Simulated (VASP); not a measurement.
# AsH6NO4 (I-42d) in VASP: electric field gradients with r2SCAN

Aim: the electric field gradients of AsH6NO4 with r2SCAN.

All numbers are computed with VASP 6.6.1; they aren't measurements. Logs are shortened: lines on timing, memory, paths and dates and some standing lists are left out, and cuts for length are marked.

## Step 1: The cell of the first run

Symmetry: I-42d, No. 122, tetragonal system. Conventional cell: a = 7.633 Å, b = 7.633 Å, c = 8.010 Å, α = 90.00°, β = 90.00°, γ = 90.00°. Within 1.4 Å of H (site symmetry 1) lie 1 N at 1.04 Å. Within 1.6 Å of H (site symmetry 2) lie 2 O at 1.21 Å. Within 2.3 Å of As (site symmetry -4) lie 4 O at 1.72 Å. N (site symmetry -4) has 4 H at 1.04 Å within 1.4 Å. Within 1.6 Å of O (site symmetry 1) lie 1 H at 1.21 Å.

## Step 2: Electric field gradients, r2SCAN

POSCAR

```
AsH6NO4
1.0
   -3.8162620000      3.8162620000      4.0051540000
    3.8162620000     -3.8162620000      4.0051540000
    3.8162620000      3.8162620000     -4.0051540000
H As N O
12 2 2 8
Direct
    0.2115810000      0.8074890000      0.3730630000
    0.3155740000      0.4425110000      0.9040920000
    0.4344260000      0.8385180000      0.6269370000
    0.5384190000      0.4114820000      0.0959080000
    0.1614820000      0.7884190000      0.5959080000
    0.5574890000      0.4615810000      0.8730630000
    0.1925110000      0.5655740000      0.4040920000
    0.5885180000      0.6844260000      0.1269370000
    0.7178270000      0.1250000000      0.0928270000
    0.0321730000      0.6250000000      0.9071730000
    0.3750000000      0.2821730000      0.4071730000
    0.8750000000      0.9678270000      0.5928270000
    0.7500000000      0.2500000000      0.5000000000
    0.0000000000      0.0000000000      0.0000000000
    0.2500000000      0.7500000000      0.5000000000
    0.5000000000      0.5000000000      0.0000000000
    0.7049330000      0.2779390000      0.2442950000
    0.7163560000      0.9720610000      0.9269940000
    0.0336440000      0.4606380000      0.7557050000
    0.0450670000      0.7893620000      0.0730060000
    0.5393620000      0.2950670000      0.5730060000
    0.0279390000      0.9549330000      0.7442950000
    0.7220610000      0.9663560000      0.4269940000
    0.2106380000      0.2836440000      0.2557050000
```

INCAR.step1

```
PREC = Accurate
ENCUT = 520
ISMEAR = -1
SIGMA = 0.02
LREAL = Auto
LASPH = T
NELM = 100
NBANDS = 58
GGA = PE
ALGO = Normal
EDIFF = 1E-4
LWAVE = T
LCHARG = F
```

INCAR.step2

```
PREC = Accurate
ENCUT = 520
EDIFF = 1E-8
ISMEAR = -1
SIGMA = 0.02
LREAL = Auto
LASPH = T
NELM = 100
ALGO = Normal
ISIF = 2
LWAVE = F
LCHARG = F
METAGGA = R2SCAN
LMIXTAU = T
LEFG = T
NBANDS = 58
ISTART = 1
```

KPOINTS

```
regular mesh
0
Gamma
  5 5 5
```

Potentials or basis: VASP PAW PBE potentials, release 64 (H, As, N, O).

The run is started by

```sh
> cat potpaw_PBE.64/H/POTCAR potpaw_PBE.64/As/POTCAR potpaw_PBE.64/N/POTCAR potpaw_PBE.64/O/POTCAR > POTCAR
> cp INCAR.step1 INCAR
> mpirun -np 1 vasp_std > vasp.out
> cp INCAR.step2 INCAR
> mpirun -np 1 vasp_std > vasp.out
```

OUTCAR:

```text
PREC = Accurate
   ENCUT = 520
   EDIFF = 1E-8
   ISMEAR = -1
   LREAL = Auto
   LASPH = T
   NELM = 100
   ISIF = 2
   METAGGA = R2SCAN
   ISTART = 1

 ion  position               nearest neighbor table
   1  0.212  0.807  0.373-  15 1.04
   2  0.316  0.443  0.904-  16 1.04
   3  0.434  0.839  0.627-  15 1.04
   4  0.538  0.411  0.096-  16 1.04
   5  0.161  0.788  0.596-  15 1.04
   6  0.557  0.462  0.873-  16 1.04
   7  0.193  0.566  0.404-  15 1.04
   8  0.589  0.684  0.127-  16 1.04
   9  0.718  0.125  0.093-  18 1.21  17 1.21
  10  0.032  0.625  0.907-  20 1.21  19 1.21
  11  0.375  0.282  0.407-  21 1.21  24 1.21
  12  0.875  0.968  0.593-  23 1.21  22 1.21
  13  0.750  0.250  0.500-  17 1.72  19 1.72  23 1.72  21 1.72
  14  0.000  0.000  0.000-  22 1.72  18 1.72  24 1.72  20 1.72
  15  0.250  0.750  0.500-   1 1.04   5 1.04   3 1.04   7 1.04
  16  0.500  0.500  0.000-   6 1.04   4 1.04   8 1.04   2 1.04
  17  0.705  0.278  0.244-   9 1.21  13 1.72
  18  0.716  0.972  0.927-   9 1.21  14 1.72
  19  0.034  0.461  0.756-  10 1.21  13 1.72
  20  0.045  0.789  0.073-  10 1.21  14 1.72
  21  0.539  0.295  0.573-  11 1.21  13 1.72
  22  0.028  0.955  0.744-  12 1.21  14 1.72
  23  0.722  0.966  0.427-  12 1.21  13 1.72
  24  0.211  0.284  0.256-  11 1.21  14 1.72

  LATTYP: Found a body centered tetragonal cell.
 ALAT       =     7.6325240000
 C/A-ratio  =     1.0494966016

  Lattice vectors:

 A1 = (  -3.8162620000,   3.8162620000,   4.0051540000)
 A2 = (   3.8162620000,  -3.8162620000,   4.0051540000)
 A3 = (   3.8162620000,   3.8162620000,  -4.0051540000)

Analysis of symmetry for initial positions (statically):
=====================================================================
 Subroutine PRICEL returns:
 Original cell was already a primitive cell.

 Routine SETGRP: Setting up the symmetry group for a
 body centered tetragonal supercell.

 Subroutine GETGRP returns: Found  8 space group operations
 (whereof  4 operations were pure point group operations)
 out of a pool of 16 trial point group operations.

The static configuration has the point symmetry S_4 .
 The point group associated with its full space group is D_2d.

Analysis of symmetry for dynamics (positions and initial velocities):
=====================================================================
 Subroutine PRICEL returns:
 Original cell was already a primitive cell.

 Routine SETGRP: Setting up the symmetry group for a
 body centered tetragonal supercell.

 Subroutine GETGRP returns: Found  8 space group operations
 (whereof  4 operations were pure point group operations)
 out of a pool of 16 trial point group operations.

The dynamic configuration has the point symmetry S_4 .
 The point group associated with its full space group is D_2d.

 Subroutine INISYM returns: Found  8 space group operations
 (whereof  4 operations are pure point group operations),
 and found     1 'primitive' translations

----------------------------------------------------------------------------------------

                                     Primitive cell

  volume of cell :     233.3219

  direct lattice vectors                    reciprocal lattice vectors
    -3.816262000  3.816262000  4.005154000     0.000000000  0.131018258  0.124839145
     3.816262000 -3.816262000  4.005154000     0.131018258  0.000000000  0.124839145
     3.816262000  3.816262000 -4.005154000     0.131018258  0.131018258  0.000000000

  length of vectors
     6.720786403  6.720786403  6.720786403     0.180971258  0.180971258  0.185287798

  position of ions in fractional coordinates (direct lattice)
     0.211581000  0.807489000  0.373063000
     0.315574000  0.442511000  0.904092000
     0.434426000  0.838518000  0.626937000
[... 114 lines left out ...]
   LREAL  =      T    real-space projection
   EDIFFG = 0.1E-06   stopping-criterion for IOM
   NSW    =      0    number of steps for IOM
   IBRION =     -1    ionic relax: 0-MD 1-quasi-New 2-CG
   NFREE  =      0    steps in history (QN), initial steepest desc. (CG)
   ISIF   =      2    stress and relaxation
   ISYM   =      2    0-nonsym 1-usesym 2-fastsym
   POTIM  = 0.5000    time-step for ionic-motion
   TEBEG  =    0.0;   TEEND  =   0.0 temperature during run
   PSTRESS=    0.0 pullay stress
   NELECT =      80.0000    total number of electrons
   NUPDOWN=      -1.0000    fix difference up-down
   EMIN   =  10.00;   EMAX   =-10.00  energy-range for DOS
   EFERMI =   0.00;   METHOD = LEGACY
   ISMEAR =    -1;   SIGMA  =   0.02  broadening in eV -4-tet -1-fermi 0-gaus
   EFERMI_NEDOS =   21; number of points for ismear=-14 and -15
   IALGO  =     38    algorithm
   IMIX   =      4    mixing-type and parameters
     AMIX     =   0.40;   BMIX     =  1.00
     AMIX_MAG =   1.60;   BMIX_MAG =  1.00
  volume/ion in A,a.u.               =       9.72        65.61
  Fermi-wavevector in a.u.,A,eV,Ry     =   1.145829  2.165302 17.863402  1.312923
  Thomas-Fermi vector in A             =   2.282515
   LORBIT       =      0    0 simple, 1 ext, 2 COOP (PROOUT), +10 PAW based schemes
   METAGGA = R2SCAN    functional components
   LHFCALC =     F    Hartree Fock is set to
   AEXX    =    0.0000 exact exchange contribution
   IVDW    =     0    specifies the selected vdW correction
   LEPSILON=     F    determine dielectric tensor
   LRPA    =     F    only Hartree local field effects (RPA)
 non-spin polarized calculation
  energy-cutoff  :      520.00
  volume of cell :      233.32
 maximum number of plane-waves:      6304
 NGX is ok and might be reduce to    50
   NGX = 25   NGY = 25   NGZ = 25

 number of electron      79.9999988 magnetization

 Free energy of the ion-electron system (eV)
  ---------------------------------------------------
  ext. energy  EPLUGINS =         0.00000000
  ---------------------------------------------------
  free energy    TOTEN  =      -159.31627279 eV

  energy without entropy =     -159.31627279  energy(sigma->0) =     -159.31627279

 E-fermi :  -1.4198     XC(G=0):  -8.6983

 val. band max:       -1.8929326257   @ k =  -0.4000   0.4000   0.0000
 cond. band min:       2.8090017718   @ k =   0.0000   0.0000   0.0000
 fundamental gap:      4.7019343975
 Fermi energy:        -1.4197674637

 k-point     1 :       0.0000    0.0000    0.0000
  band No.  band energies     occupation
      1     -22.0474      2.00000
      2     -21.1804      2.00000
      3     -20.3644      2.00000
      4     -20.3644      2.00000
      5     -20.1794      2.00000
      6     -19.3030      2.00000
[... 979 lines left out ...]
     51       8.7092      0.00000
     52       9.0657      0.00000
 [bands above 52 left out]

------------------------ aborting loop because EDIFF is reached ----------------------------------------

  FORCE on cell =-STRESS in cart. coord.  units (eV):
  Direction    XX          YY          ZZ          XY          YZ          ZX
  --------------------------------------------------------------------------------------
  -------------------------------------------------------------------------------------
  Total       -6.4872773     -6.4872773     -4.7759807      0.0000000      0.0000000      0.0000000
  in kB      -44.5468979    -44.5468979    -32.7957501      0.0000000      0.0000000      0.0000000
  external PRESSURE =     -40.6298486 kB  Pullay stress =       0.0000000 kB

 VOLUME and BASIS-vectors are now :
 -----------------------------------------------------------------------------
  energy-cutoff  :      520.00
  volume of cell :      233.32
      direct lattice vectors                 reciprocal lattice vectors
    -3.816262000  3.816262000  4.005154000     0.000000000  0.131018258  0.124839145
     3.816262000 -3.816262000  4.005154000     0.131018258  0.000000000  0.124839145
     3.816262000  3.816262000 -4.005154000     0.131018258  0.131018258  0.000000000

 POSITION                                       TOTAL-FORCE (eV/Angst)
 -----------------------------------------------------------------------------------
      3.69785     -0.85043      2.58736        -0.001162      0.204848     -0.128065
      3.93468      2.96583     -0.58478         0.001162      0.204848      0.128065
      3.93468      0.85043      2.58736         0.001162     -0.204848     -0.128065
     -0.11841      0.85043      3.42037        -0.001162     -0.204848      0.128065
      4.66670     -0.11841      1.41780        -0.204848     -0.001162      0.128065
      2.96583      3.69785      0.58478         0.204848     -0.001162     -0.128065
[... 16 lines left out ...]
      2.56181      0.69723      5.05219         0.566881     -0.157919      0.378963
      1.25445      0.69723      0.95554        -0.566881     -0.157919     -0.378963
 -----------------------------------------------------------------------------------
    total drift:                                0.000001      0.000001      0.000001

  FREE ENERGIE OF THE ION-ELECTRON SYSTEM (eV)
  ---------------------------------------------------
  free  energy   TOTEN  =      -159.3162727914 eV

  energy  without entropy=     -159.3162727914  energy(sigma->0) =     -159.31627279

 Electric field gradients (V/A^2)
---------------------------------------------------------------------
 ion       V_xx      V_yy      V_zz      V_xy      V_xz      V_yz
---------------------------------------------------------------------
   1     -12.614    12.523     0.091     3.256    -2.528   -18.930
   2     -12.614    12.523     0.091    -3.256    -2.529    18.931
   3     -12.614    12.523     0.091     3.256     2.529    18.931
   4     -12.614    12.523     0.091    -3.255     2.529   -18.930
   5      12.523   -12.614     0.091    -3.255   -18.930     2.529
   6      12.523   -12.614     0.091     3.256   -18.930    -2.528
[... 16 lines left out ...]
  23      25.239    11.121   -36.361   -58.046    88.411   -49.393
  24      25.240    11.121   -36.361    58.045    88.412    49.390
---------------------------------------------------------------------

 Electric field gradients after diagonalization (V/A^2)
 (convention: |V_zz| > |V_xx| > |V_yy|)
----------------------------------------------------------------------
 ion       V_xx      V_yy      V_zz     asymmetry (V_yy - V_xx)/ V_zz
----------------------------------------------------------------------
   1     -13.649   -13.015    26.664       0.024
   2     -13.650   -13.014    26.664       0.024
   3     -13.650   -13.014    26.664       0.024
   4     -13.649   -13.014    26.663       0.024
   5     -13.649   -13.014    26.663       0.024
   6     -13.649   -13.015    26.664       0.024
[... 16 lines left out ...]
  23     -99.733   -35.027   134.760       0.480
  24     -99.734   -35.025   134.759       0.480
----------------------------------------------------------------------

           NMR quadrupolar parameters

 Cq : quadrupolar parameter    Cq=e*Q*V_zz/h
 eta: asymmetry parameters     (V_yy - V_xx)/ V_zz
 Q  : nuclear electric quadrupole moment in mb (millibarn)
----------------------------------------------------------------------
 ion       Cq(MHz)       eta       Q (mb)
----------------------------------------------------------------------
   1       0.064       0.024       1.000
   2       0.064       0.024       1.000
   3       0.064       0.024       1.000
   4       0.064       0.024       1.000
   5       0.064       0.024       1.000
   6       0.064       0.024       1.000
[... 16 lines left out ...]
  23       0.326       0.480       1.000
  24       0.326       0.480       1.000
----------------------------------------------------------------------
```

Run time: 21 min. Hardware: 1 thread of Intel Xeon Platinum 8259CL at 2.50GHz (Skylake/Cascade Lake), shared host; peak memory 0.49 GiB.

Results:

```yaml
Free_energy: -159.3163 eV
Pressure: -4.1 GPa
Largest_force: 0.700 eV/Å
Band_gap_on_the_k_mesh: 4.70 eV (least direct gap 4.79 eV)
Largest_electric_field_gradient_by_atom: H +26.7, +3.8 (each value once); As +19.1; N -1.0; O +134.8 V/Å²
```

Forces in eV/Å, atoms in the order of the input:
```
H   -0.001  0.205 -0.128
H    0.001  0.205  0.128
H    0.001 -0.205 -0.128
H   -0.001 -0.205  0.128
H   -0.205 -0.001  0.128
H    0.205 -0.001 -0.128
H    0.205  0.001  0.128
H   -0.205  0.001 -0.128
H    0.000 -0.015  0.000
H    0.000  0.015  0.000
H    0.015  0.000  0.000
H   -0.015  0.000  0.000
As   0.000  0.000  0.000
As   0.000  0.000  0.000
N    0.000  0.000  0.000
N    0.000  0.000  0.000
O    0.158  0.567 -0.379
O   -0.158  0.567  0.379
O   -0.158 -0.567 -0.379
O    0.158 -0.567  0.379
O   -0.567  0.158  0.379
O    0.567  0.158 -0.379
O    0.567 -0.158  0.379
O   -0.567 -0.158 -0.379
```

Electric field gradients, principal values (V/Å²):
```
 atom    least   middle  greatest (by size)
  1 H  -13.015  -13.649              26.664
  2 H  -13.014  -13.650              26.664
  3 H  -13.014  -13.650              26.664
  4 H  -13.014  -13.649              26.663
  5 H  -13.014  -13.649              26.663
  6 H  -13.015  -13.649              26.664
  7 H  -13.014  -13.650              26.664
  8 H  -13.014  -13.650              26.664
  9 H   -1.136   -2.704               3.841
 10 H   -1.136   -2.704               3.841
 11 H   -1.136   -2.704               3.841
 12 H   -1.136   -2.704               3.841
13 As   -9.530   -9.531              19.061
14 As   -9.530   -9.531              19.061
 15 N    0.513    0.518              -1.031
 16 N    0.513    0.518              -1.031
 17 O  -35.025  -99.734             134.759
 18 O  -35.027  -99.733             134.760
 19 O  -35.025  -99.734             134.759
 20 O  -35.025  -99.733             134.759
 21 O  -35.025  -99.733             134.759
 22 O  -35.025  -99.734             134.759
 23 O  -35.027  -99.733             134.760
 24 O  -35.025  -99.734             134.759
```

Caveat: the cell stands under tension; without QUAD_EFG the Cq values of the log hold for a quadrupole moment of 1 mb, not for the nuclei; the PAW data sets were made with another functional, which shifts forces and pressure a little. A k mesh can miss the band edges.
